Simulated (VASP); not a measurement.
# MgSc2Se4: structure and properties in VASP, part 3 of 8

What structure does MgSc2Se4 take at this level, and what are its properties? The start is a computed cell from the Materials Project.

VASP 6.6.1; PBEsol; plane waves and PAW (Mg, Sc_sv, Se).

So far, gap on the k-mesh (eV): step 2 (relaxing cell and atoms (PBEsol)) 0.993; step 3 (second relaxation) 0.993.

## 4. Single point with fields (PBEsol)

A single point on the relaxed cell gives a clean self-consistent state, with density, ELF and potential written out.

File INCAR:

```
SYSTEM = MgSc2Se4
PREC = Accurate
ENCUT = 400
EDIFF = 1E-06
NELM = 100
ISMEAR = 0
SIGMA = 0.05
LREAL = .FALSE.
ALGO = Normal
GGA = PS
NBANDS = 62
LASPH = .TRUE.
LORBIT = 11
LWAVE = .FALSE.
LCHARG = .TRUE.
ISIF = 2
LELF = .TRUE.
LVHAR = .TRUE.
```

File POSCAR:

```
MgSc2Se4
1.0
    0.0000000000      5.5479961736      5.5479961736
    5.5479961736      0.0000000000      5.5479961736
    5.5479961736      5.5479961736      0.0000000000
Mg Sc Se
2 4 8
Direct
    0.2500000000      0.2500000000      0.2500000000
    0.0000000000      0.0000000000      0.0000000000
    0.1250000000      0.6250000000      0.6250000000
    0.6250000000      0.1250000000      0.6250000000
    0.6250000000      0.6250000000      0.1250000000
    0.6250000000      0.6250000000      0.6250000000
    0.8515504643      0.3828165152      0.3828165152
    0.3828165152      0.8515504643      0.3828165152
    0.3828165152      0.3828165152      0.8515504643
    0.3828165152      0.3828165152      0.3828165152
    0.3984495357      0.8671834848      0.8671834848
    0.8671834848      0.3984495357      0.8671834848
    0.8671834848      0.8671834848      0.3984495357
    0.8671834848      0.8671834848      0.8671834848
```

File KPOINTS:

```
Automatic mesh
0
Gamma
4 4 4
0 0 0
```

PAW data sets: Mg, Sc_sv and Se (PBE family, release 64).

Started as:

```sh
$ mpirun -np 8 vasp_std
```

The program printed:

```text
[banner, memory and clock lines left out]
running    8 mpi-ranks, on    1 nodes
 distrk:  each k-point on    8 cores,    1 groups
 distr:  one band on    1 cores,    8 groups

 POSCAR found type information on POSCAR MgScSe
 POSCAR found :  3 types and      14 ions
 [... a notice as in an earlier step ...]

 [... a notice as in an earlier step ...]

 LDA part: xc-table for (Slater+PW92), standard interpolation
|                                                                             |
|           W    W    AA    RRRRR   N    N  II  N    N   GGGG   !!!           |
|           W    W   A  A   R    R  NN   N  II  NN   N  G    G  !!!           |
|           W    W  A    A  R    R  N N  N  II  N N  N  G       !!!           |
|           W WW W  AAAAAA  RRRRR   N  N N  II  N  N N  G  GGG   !            |
|           WW  WW  A    A  R   R   N   NN  II  N   NN  G    G                |
|           W    W  A    A  R    R  N    N  II  N    N   GGGG   !!!           |
|                                                                             |
|     The number of bands has been changed from the values supplied in        |
|     The orbitals not found in the WAVECAR file will be initialized with     |
|     random numbers, which is usually adequate. For correlated               |
|     calculations, however, you should redo the groundstate calculation.     |
|     I found NBANDS = 62. Now, NBANDS = 64.                                  |
|                                                                             |

 POSCAR, INCAR and KPOINTS ok, starting setup
 FFT: planning ... GRIDC
 FFT: planning ... GRID_SOFT
 FFT: planning ... GRID
 WAVECAR not read
 entering main loop
       N       E                     dE             d eps       ncg     rms          rms(c)
DAV:   1     0.120193794642E+04    0.12019E+04   -0.34559E+04  1096   0.111E+03
DAV:   2     0.104837247163E+03   -0.10971E+04   -0.10631E+04  1128   0.455E+02
DAV:   3    -0.799610390118E+02   -0.18480E+03   -0.17643E+03  1712   0.170E+02
DAV:   4    -0.915682741867E+02   -0.11607E+02   -0.11533E+02  1656   0.524E+01
DAV:   5    -0.917755293301E+02   -0.20726E+00   -0.20668E+00  1664   0.103E+01    0.175E+01
DAV:   6    -0.831018439278E+02    0.86737E+01   -0.26965E+01  1608   0.284E+01    0.700E+00
DAV:   7    -0.827049285394E+02    0.39692E+00   -0.18144E+00  1480   0.584E+00    0.362E+00
DAV:   8    -0.826482355895E+02    0.56693E-01   -0.41277E-01  1488   0.241E+00    0.868E-01
DAV:   9    -0.826498131133E+02   -0.15775E-02   -0.71672E-02  1616   0.156E+00    0.470E-01
DAV:  10    -0.826491086155E+02    0.70450E-03   -0.18631E-02  1536   0.935E-01    0.259E-01
DAV:  11    -0.826490363276E+02    0.72288E-04   -0.56812E-03  1584   0.496E-01    0.729E-02
DAV:  12    -0.826490573283E+02   -0.21001E-04   -0.48978E-04  1496   0.113E-01    0.609E-02
DAV:  13    -0.826490926026E+02   -0.35274E-04   -0.30752E-04  1584   0.893E-02    0.594E-02
DAV:  14    -0.826491175278E+02   -0.24925E-04   -0.12176E-04  1480   0.602E-02    0.773E-02
DAV:  15    -0.826491040321E+02    0.13496E-04   -0.17240E-05  1288   0.169E-02    0.285E-02
DAV:  16    -0.826491030140E+02    0.10181E-05   -0.72191E-06  1160   0.913E-03    0.541E-03
DAV:  17    -0.826491029828E+02    0.31210E-07   -0.88028E-07   776   0.734E-03
   1 F= -.82649103E+02 E0= -.82649103E+02  d E =-.156061E-22
```

Run time: 57 s. Hardware: 8 MPI ranks of AMD EPYC 7R43, shared host; peak memory 1.3 GiB; 7.5 min of CPU time.

OUTCAR, selected parts (step 4):

```text
 Found      8 irreducible k-points:

   k-points           NKPTS =      8   k-points in BZ     NKDIM =      8   number of bands    NBANDS=     64

   NELECT =      96.0000    total number of electrons

 E-fermi :   2.7983

 k-point     1 :       0.0000    0.0000    0.0000
  band No.  band energies     occupation
    ...
     44       1.4420      2.00000
     45       1.4420      2.00000
     46       2.4596      2.00000
     47       2.4596      2.00000
     48       2.4596      2.00000
     49       3.4526      0.00000
     50       3.7333      0.00000
     51       3.7333      0.00000
     52       4.5776      0.00000
     53       4.5776      0.00000
    ...

 k-point     2 :       0.2500    0.0000    0.0000
  band No.  band energies     occupation
    ...
     44       1.3466      2.00000
     45       1.5147      2.00000
     46       1.6224      2.00000
     47       2.3040      2.00000
     48       2.3040      2.00000
     49       3.8382      0.00000
     50       4.0451      0.00000
     51       4.0451      0.00000
     52       4.6569      0.00000
     53       4.6872      0.00000
    ...

  Total       -0.0147902     -0.0147902     -0.0147902      0.0000000      0.0000000      0.0000000
  in kB       -0.0693819     -0.0693819     -0.0693819      0.0000000      0.0000000      0.0000000
  external PRESSURE =      -0.0693819 kB  Pullay stress =       0.0000000 kB

 POSITION                                       TOTAL-FORCE (eV/Angst)
 -----------------------------------------------------------------------------------
      2.77400      2.77400      2.77400         0.000000      0.000000      0.000000
      0.00000      0.00000      0.00000         0.000000      0.000000      0.000000
      6.93500      4.16100      4.16100         0.000000      0.000000      0.000000
      4.16100      6.93500      4.16100         0.000000      0.000000      0.000000
      4.16100      4.16100      6.93500         0.000000      0.000000      0.000000
      6.93500      6.93500      6.93500         0.000000      0.000000      0.000000
      4.24773      6.84826      6.84826         0.000503     -0.000503     -0.000503
      6.84826      4.24773      6.84826        -0.000503      0.000503     -0.000503
      6.84826      6.84826      4.24773        -0.000503     -0.000503      0.000503
      4.24773      4.24773      4.24773         0.000503      0.000503      0.000503
      9.62226      7.02173      7.02173        -0.000503      0.000503      0.000503
      7.02173      9.62226      7.02173         0.000503     -0.000503      0.000503
      7.02173      7.02173      9.62226         0.000503      0.000503     -0.000503
      9.62226      9.62226      9.62226        -0.000503     -0.000503     -0.000503
 -----------------------------------------------------------------------------------
    total drift:                               -0.000000     -0.000000      0.000000

  FREE ENERGIE OF THE ION-ELECTRON SYSTEM (eV)
  ---------------------------------------------------
  free  energy   TOTEN  =       -82.6491029828 eV

  energy  without entropy=      -82.6491029828  energy(sigma->0) =      -82.64910298

 total charge
# of ion       s       p       d       tot
------------------------------------------
    1        0.168   0.135   0.032   0.336
    2        0.168   0.135   0.032   0.336
    3        2.194   6.166   0.980   9.340
    4        2.194   6.166   0.980   9.340
    5        2.194   6.166   0.980   9.340
    6        2.194   6.166   0.980   9.340
    7        1.438   2.481   0.014   3.933
    8        1.438   2.481   0.014   3.933
    9        1.438   2.481   0.014   3.933
   10        1.438   2.481   0.014   3.933
   11        1.438   2.481   0.014   3.933
   12        1.438   2.481   0.014   3.933
   13        1.438   2.481   0.014   3.933
   14        1.438   2.481   0.014   3.933
--------------------------------------------------
tot         20.619  44.784   4.097  69.500

[... 8 parts as in an earlier step ...]

[... 5 further parts left out ...]
```

This step gave:

```yaml
scf_cycles: 17
bands: 64
fermi_energy: 2.798 eV
pressure: -0.006938 GPa
gap_on_the_k_mesh: 0.9930 eV
least_direct_gap_on_the_k_mesh: 0.9930 eV
```

Valence electrons inside each PAW sphere by angular momentum. Sphere charges, by row:

| atom | s (e) | p (e) | d (e) | tot (e) |
| --- | --- | --- | --- | --- |
| Mg1 | 0.168 | 0.135 | 0.032 | 0.336 |
| Mg2 | 0.168 | 0.135 | 0.032 | 0.336 |
| Sc3 | 2.194 | 6.166 | 0.98 | 9.34 |
| Sc4 | 2.194 | 6.166 | 0.98 | 9.34 |
| Sc5 | 2.194 | 6.166 | 0.98 | 9.34 |
| Sc6 | 2.194 | 6.166 | 0.98 | 9.34 |
| Se7 | 1.438 | 2.481 | 0.014 | 3.933 |
| Se8 | 1.438 | 2.481 | 0.014 | 3.933 |
| Se9 | 1.438 | 2.481 | 0.014 | 3.933 |
| Se10 | 1.438 | 2.481 | 0.014 | 3.933 |
| Se11 | 1.438 | 2.481 | 0.014 | 3.933 |
| Se12 | 1.438 | 2.481 | 0.014 | 3.933 |
| Se13 | 1.438 | 2.481 | 0.014 | 3.933 |
| Se14 | 1.438 | 2.481 | 0.014 | 3.933 |

Valence density in the ac plane at fractional y = 0.383, with atoms of Se within 0.2 Å of it. It is the smooth field of the valence electrons, not physical close to the nuclei.

Values in e/Å³, 12 rows by 16 columns, each cell a mean:
```
0.13 0.05 0.09 0.29 0.70 0.78 0.68 0.39 0.12 0.05 0.10 0.34 0.76 0.69 0.68 0.44
0.39 0.12 0.08 0.22 0.66 0.52 0.15 0.71 0.40 0.12 0.08 0.22 0.65 0.49 0.23 0.75
0.50 0.19 0.08 0.10 0.32 0.66 0.63 0.77 0.61 0.23 0.08 0.09 0.27 0.58 0.71 0.77
0.23 0.13 0.08 0.07 0.10 0.20 0.38 0.47 0.37 0.20 0.10 0.07 0.08 0.14 0.24 0.29
0.06 0.06 0.07 0.11 0.15 0.15 0.13 0.13 0.12 0.11 0.12 0.15 0.14 0.11 0.07 0.06
0.03 0.04 0.09 0.23 0.48 0.54 0.36 0.17 0.08 0.08 0.18 0.37 0.54 0.46 0.22 0.08
0.11 0.05 0.09 0.28 0.73 0.66 0.61 0.59 0.23 0.11 0.19 0.52 0.78 0.56 0.67 0.38
0.32 0.11 0.07 0.18 0.57 0.64 0.16 0.70 0.54 0.19 0.13 0.33 0.72 0.30 0.41 0.76
0.40 0.16 0.07 0.08 0.22 0.50 0.70 0.75 0.56 0.24 0.10 0.12 0.33 0.61 0.73 0.72
0.19 0.12 0.07 0.05 0.07 0.12 0.20 0.25 0.22 0.14 0.08 0.06 0.09 0.15 0.23 0.25
0.05 0.05 0.07 0.09 0.11 0.09 0.07 0.06 0.05 0.06 0.07 0.11 0.12 0.10 0.07 0.06
0.04 0.03 0.08 0.20 0.35 0.34 0.19 0.08 0.03 0.04 0.10 0.24 0.43 0.43 0.23 0.09
```
Columns run along a (7.8 Å), rows up along c (7.8 Å). Atoms in or near the plane, at fractional coordinates: Se at (0.85, 0.38), Se at (0.38, 0.85), Se at (0.38, 0.38), Se at (0.87, 0.87).

Electrostatic potential energy in the ac plane at fractional y = 0.383, with atoms of Se within 0.2 Å of it. With pseudopotentials it is smooth inside the atoms' cores, unlike the true potential.

Values in eV, 12 rows by 16 columns, each cell a mean:
```
  3   4   4   0 -21 -37 -26  -5   3   4   4  -1 -31 -42 -32  -8
 -3   3   3   1 -21 -41 -29 -37  -4   3   3   1 -21 -39 -33 -38
 -6   2   2   2  -1 -22 -39 -43 -12   1   2   2   0 -16 -34 -34
  1   3   2   2   2   1  -3  -7  -2   1   2   2   2   2   1   0
  4   4   3   2   2   2   2   2   2   2   2   2   2   3   4   4
  5   5   4   1  -6 -10  -3   1   2   2   1  -2  -9  -7   1   4
  3   4   3   0 -27 -44 -37 -17   1   2   1  -8 -43 -40 -30  -5
 -1   1   1   0 -13 -39 -30 -43  -9   2   2  -1 -30 -34 -38 -29
 -2  -2  -5  -5  -2  -9 -28 -32  -9   1   2   2  -2 -18 -32 -23
  2   0  -5  -9  -6  -1   1   1   1   3   2   2   2   2   1   1
  4   3   0  -3  -4  -1   2   4   4   4   3   2   2   3   4   4
  5   4   3   1  -2  -2   1   4   5   5   4   1  -4  -5   1   4
```
Columns run along a (7.8 Å; values clipped at the 3rd and 97th percentile), rows up along c (7.8 Å). Atoms in or near the plane, at fractional coordinates: Se at (0.85, 0.38), Se at (0.38, 0.85), Se at (0.38, 0.38), Se at (0.87, 0.87).

ELF in the ac plane at fractional y = 0.383, with atoms of Se within 0.2 Å of it. It is the smooth field of the valence electrons, not physical close to the nuclei.

Ten even steps from '_' (0.03) to '@' (0.88), each cell a mean:
```
==____==%%@@@@@@@@@@##--____==%%@@@@@@@@@@%%
##--__--##@@@@%%%%@@@@##::__--##@@@@####@@@@
@@**....**@@@@##++##@@@@**..::**@@@@##++##@@
@@%%--..==%%@@%%++**@@@@%%--..--%%@@@@####@@
@@%%==....**@@@@%%%%@@@@%%++....++%%@@@@@@@@
@@%%==..__::**%%@@@@@@@@%%++..__..++%%@@@@@@
%%**--______..==##%%%%%%##==..____..--**##%%
==--..__........--==++++==::..........::--==
..____..--++++==::..........::==++++--..____
______::**%%%%%%**==..____..==##%%%%%%**::__
______==##@@@@@@@@%%++..__..++%%@@@@@@@@##--
--____==%%@@@@@@%%@@%%++....++%%@@@@@@@@@@##
##::__--##@@@@##**##@@%%==..==%%@@%%**##@@@@
@@**::::**@@@@%%++**%%@@**::--##@@%%++++%%@@
@@%%==..==%%@@@@%%##@@@@%%==..==%%@@%%##%%@@
@@@@**....**@@@@@@@@@@@@%%++....**@@@@@@@@@@
@@%%**::__::**%%@@@@@@@@%%++..__::**%%@@@@@@
##**==..____..==**##%%##**--..____..==**##%%
--::......::....::--====::..____........--==
______..==****==::__________..--====--..____
______::**%%@@%%**::________--**%%%%%%**--__
______--##@@@@@@@@##--____..==%%@@@@@@@@##==
```
Columns run along a (7.8 Å), rows up along c (7.8 Å). Atoms in or near the plane, at fractional coordinates: Se at (0.85, 0.38), Se at (0.38, 0.85), Se at (0.38, 0.38), Se at (0.87, 0.87).

In this run the pressure is -0.01 GPa, small enough to go on.

(Part 3 of 8 ends here.)

[Lines on the potential files, build, host, timing and source positions are cut from VASP's logs without a mark.]

[Logs are printed without paths, hosts, clocks, repeated set-up lines and the standing remarks that a program may print on its own settings, such as how far it seeks lower states.]

[Hosts, paths, dates, database ids (printed as entryN), source tags and the programs' standing remarks are cut or masked in the printed files.]

[A measured line is paired with the nearest computed mode of its activity, which favours agreement.]

[In band tables of VASP the shares of atoms and orbitals are scaled to a sum of 1 inside the atoms' spheres.]
